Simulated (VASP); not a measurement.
# B2Ru (Pmmn) in VASP: further runs, part 2 of 2

VASP 6.6.1. Earlier steps stand in the parts before.

## (3) Single point, PBEsol (strain -0.1125 x Voigt [1, 0, 0, 0, 0, 0])

INCAR reads:

```
SYSTEM = B2Ru
  ALGO = Normal
  EDIFF = 1E-6
  ENCUT = 500
  GGA = PS
  GGA_COMPAT = .False.
  ISIF = 2
  ISMEAR = 0
  LASPH = .True.
  LCHARG = .False.
  LREAL = .False.
  LWAVE = .False.
  NBANDS = 29
  NELM = 120
  PREC = Accurate
  SIGMA = 0.15
```

KPOINTS reads:

```
k-points
0
Gamma
  16 10 12
  0 0 0
```

POSCAR reads:

```
B2Ru
1.0
    2.5313924924      0.0000000000      0.0000000000
    0.0000000000      4.6230258710      0.0000000000
    0.0000000000      0.0000000000      4.0230446546
B Ru
4 2
Direct
    0.0000000000      0.8036906131      0.3625994588
    0.0000000000      0.1963093869      0.3625994588
    0.5000000000      0.3036906131      0.6374005412
    0.5000000000      0.6963093869      0.6374005412
    0.0000000000      0.0000000000      0.8487536211
    0.5000000000      0.5000000000      0.1512463789
```

Potentials or basis: VASP PAW PBE potentials, release 64 (B, Ru_pv).

Command:

```console
$ cat potpaw_PBE.64/B/POTCAR potpaw_PBE.64/Ru_pv/POTCAR > POTCAR
$ mpirun -np 1 vasp_std > vasp.out
```

OUTCAR:

```text
SYSTEM = B2Ru
   EDIFF = 1E-6
   ENCUT = 500
   GGA = PS
   ISIF = 2
   ISMEAR = 0
   LASPH = .True.
   LREAL = .False.
   NELM = 120
   PREC = Accurate

 ion  position               nearest neighbor table
   1  0.000  0.804  0.363-   4 1.75   4 1.75   2 1.82   6 2.07   6 2.07   5 2.16   5 2.26
   2  0.000  0.196  0.363-   3 1.75   3 1.75   1 1.82   6 2.07   6 2.07   5 2.16   5 2.26
   3  0.500  0.304  0.637-   2 1.75   2 1.75   4 1.82   5 2.07   5 2.07   6 2.16   6 2.26
   4  0.500  0.696  0.637-   1 1.75   1 1.75   3 1.82   5 2.07   5 2.07   6 2.16   6 2.26
   5  0.000  0.000  0.849-   3 2.07   4 2.07   3 2.07   4 2.07   1 2.16   2 2.16   1 2.26   2 2.26
                             6 2.90   6 2.90   6 2.90   6 2.90
   6  0.500  0.500  0.151-   1 2.07   2 2.07   1 2.07   2 2.07   3 2.16   4 2.16   3 2.26   4 2.26
                             5 2.90   5 2.90   5 2.90   5 2.90

  LATTYP: Found a simple orthorhombic cell.
 ALAT       =     2.5313924924
 B/A-ratio  =     1.5892615099
 C/A-ratio  =     1.8262777838

  Lattice vectors:

 A1 = (  -2.5313924924,   0.0000000000,   0.0000000000)
 A2 = (   0.0000000000,   0.0000000000,   4.0230446546)
 A3 = (   0.0000000000,   4.6230258710,   0.0000000000)

[... 188 lines left out ...]
 fundamental gap:      0.0146179703
 Fermi energy:        12.5239580011

 k-point     1 :       0.0000    0.0000    0.0000
  band No.  band energies     occupation
      1     -31.5050      2.00000
      2     -31.4504      2.00000
      3     -31.4468      2.00000
      4     -31.1039      2.00000
      5     -30.6462      2.00000
      6     -30.5794      2.00000
[... 757 lines left out ...]
     28      21.1095      0.00000
     29      21.2103      0.00000

 [... further k-points ...]

------------------------ aborting loop because EDIFF is reached ----------------------------------------

  FORCE on cell =-STRESS in cart. coord.  units (eV):
  Direction    XX          YY          ZZ          XY          YZ          ZX
  --------------------------------------------------------------------------------------
  -------------------------------------------------------------------------------------
  Total       28.0794092      8.0357665      5.4720146      0.0000000      0.0000000      0.0000000
  in kB      955.5598289    273.4621515    186.2160752      0.0000000      0.0000000      0.0000000
  external PRESSURE =     471.7460185 kB  Pullay stress =       0.0000000 kB

 VOLUME and BASIS-vectors are now :
 -----------------------------------------------------------------------------
  energy-cutoff  :      500.00
  volume of cell :       47.08
      direct lattice vectors                 reciprocal lattice vectors
     2.531392492  0.000000000  0.000000000     0.395039490  0.000000000  0.000000000
     0.000000000  4.623025871  0.000000000     0.000000000  0.216308545  0.000000000
     0.000000000  0.000000000  4.023044655     0.000000000  0.000000000  0.248567959

 POSITION                                       TOTAL-FORCE (eV/Angst)
 -----------------------------------------------------------------------------------
      0.00000      3.71548      1.45875        -0.000000      1.434518     -0.317423
      0.00000      0.90754      1.45875         0.000000     -1.434518     -0.317423
      1.26570      1.40397      2.56429         0.000000      1.434518      0.317423
      1.26570      3.21906      2.56429         0.000000     -1.434518      0.317423
      0.00000      0.00000      3.41457         0.000000      0.000000      0.944453
      1.26570      2.31151      0.60847         0.000000      0.000000     -0.944453
 -----------------------------------------------------------------------------------
    total drift:                                0.000000      0.000000      0.000000

  FREE ENERGIE OF THE ION-ELECTRON SYSTEM (eV)
  ---------------------------------------------------
  free  energy   TOTEN  =       -48.8894280088 eV

  energy  without entropy=      -48.8774630587  energy(sigma->0) =      -48.88344553
```

Wall time 6.8 min (1 thread of Oxide Virtual Turin-like, shared host); peak memory 0.43 GiB.

Results:

```
Free energy            : -48.8894 eV
Pressure               : 47.2 GPa
Largest force          : 1.469 eV/Å
Band gap on the k mesh : zero (bands 20 and 21 overlap by 1.95 eV)
```

Forces in eV/Å, atoms in the order of the input:
```
B    0.000  1.435 -0.317
B    0.000 -1.435 -0.317
B    0.000  1.435  0.317
B    0.000 -1.435  0.317
Ru   0.000  0.000  0.944
Ru   0.000  0.000 -0.944
```

Caveat: the cell differs from its parent crystal (strain -0.1125 x Voigt [1, 0, 0, 0, 0, 0]); the stress differs along the axes, from 19 to 96 GPa; the PAW data sets were made with another functional, which shifts forces and pressure a little.

## (4) Single point, PBEsol (strain -0.0750 x Voigt [1, 0, 0, 0, 0, 0])

INCAR reads:

```
SYSTEM = B2Ru
  PREC = Accurate
  ENCUT = 500
  EDIFF = 1E-6
  ISMEAR = 0
  SIGMA = 0.15
  LREAL = .False.
  LASPH = .True.
  NELM = 120
  ALGO = Normal
  ISIF = 2
  LWAVE = .False.
  LCHARG = .False.
  GGA = PS
  NBANDS = 29
  GGA_COMPAT = .False.
```

KPOINTS reads:

```
Automatic mesh
0
Gamma
  16 10 12
  0 0 0
```

Edit POSCAR of step 3 so:

```diff
@@ -2,3 +2,3 @@
 1.0
-    2.5313924924      0.0000000000      0.0000000000
+    2.6383527386      0.0000000000      0.0000000000
     0.0000000000      4.6230258710      0.0000000000
```

Command:

```console
$ cat potpaw_PBE.64/B/POTCAR potpaw_PBE.64/Ru_pv/POTCAR > POTCAR
$ mpirun -np 1 vasp_std > vasp.out
```

It took 7.1 min on 1 thread of Oxide Virtual Turin-like, shared host; peak memory 0.44 GiB.

It converged, with:

```yaml
Free_energy: -49.8110 eV
Pressure: 27.4 GPa
Largest_force: 0.870 eV/Å
Band_gap_on_the_k_mesh: zero (bands 20 and 21 overlap by 1.84 eV)
```

Forces in eV/Å, atoms in the order of the input:
```
B    0.000  0.852 -0.178
B    0.000 -0.852 -0.178
B    0.000  0.852  0.178
B    0.000 -0.852  0.178
Ru   0.000  0.000  0.531
Ru   0.000  0.000 -0.531
```

Stress tensor (GPa, compression positive):
```
54.44  0.00  0.00
 0.00 16.59  0.00
 0.00  0.00 11.13
```

Levels at points of the mesh, in eV from the Fermi level:
```tsv
k point	band 16	band 17	band 18	band 19	band 20	band 21	band 22	band 23	band 24	band 25
(0.00, 0.00, 0.00)	-3.65	-2.75	-2.58	-1.47	-1.01	0.85	1.78	3.97	4.32	4.64
(0.50, 0.00, 0.00)	-5.75	-2.26	-2.26	1.05	1.05	1.59	1.59	2.13	2.13	6.69
(0.00, 0.50, 0.00)	-3.53	-3.01	-3.01	-1.92	-1.92	2.18	2.18	3.24	3.24	4.65
(0.50, 0.50, 0.00)	-4.44	-4.12	-4.12	-0.32	-0.32	2.10	2.10	3.52	3.52	5.76
(0.00, 0.00, 0.50)	-3.37	-2.74	-2.21	-2.20	-1.53	-0.62	0.37	3.44	4.70	4.71
(0.50, 0.00, 0.50)	-5.23	-3.18	-3.18	-0.44	-0.44	-0.42	-0.42	2.03	2.03	7.05
(0.00, 0.50, 0.50)	-3.70	-3.35	-3.35	-1.14	-1.14	0.23	0.23	3.39	3.39	5.61
(0.50, 0.50, 0.50)	-3.65	-3.55	-3.55	-2.68	-2.68	0.97	0.97	1.72	1.72	6.85
```

Caveat: the cell differs from its parent crystal (strain -0.0750 x Voigt [1, 0, 0, 0, 0, 0]); the stress differs along the axes, from 11 to 54 GPa; the PAW data sets were made with another functional, which shifts forces and pressure a little.

## (5) Overview

| cell | gap on the mesh (eV) | pressure (GPa) | largest force (eV/Å) |
| --- | --- | --- | --- |
| a = 2.424, b = 4.623, c = 4.023 Å, 6 atoms | none | 72.7 | 2.22 |
| a = 2.531, b = 4.623, c = 4.023 Å, 6 atoms | none | 47.2 | 1.47 |
| a = 2.638, b = 4.623, c = 4.023 Å, 6 atoms | none | 27.4 | 0.87 |

Alike in all rows: task single point; level PBEsol; potentials or basis VASP PAW PBE potentials, release 64 (B, Ru_pv); no spin polarisation; k mesh 16 × 10 × 12; cutoff (eV) 500; smearing gaussian 0.15 eV.

Caveats: the PAW data sets were made with another functional, which shifts forces and pressure a little; the stress differs along the axes, from 29 to 148 GPa (at least some runs); the stress differs along the axes, from 19 to 96 GPa (at least some runs); the stress differs along the axes, from 11 to 54 GPa (at least some runs).

Absolute energies hang on the potentials; compare differences alone.

The gap in the log of VASP goes by the Fermi energy; the results here count the filled bands.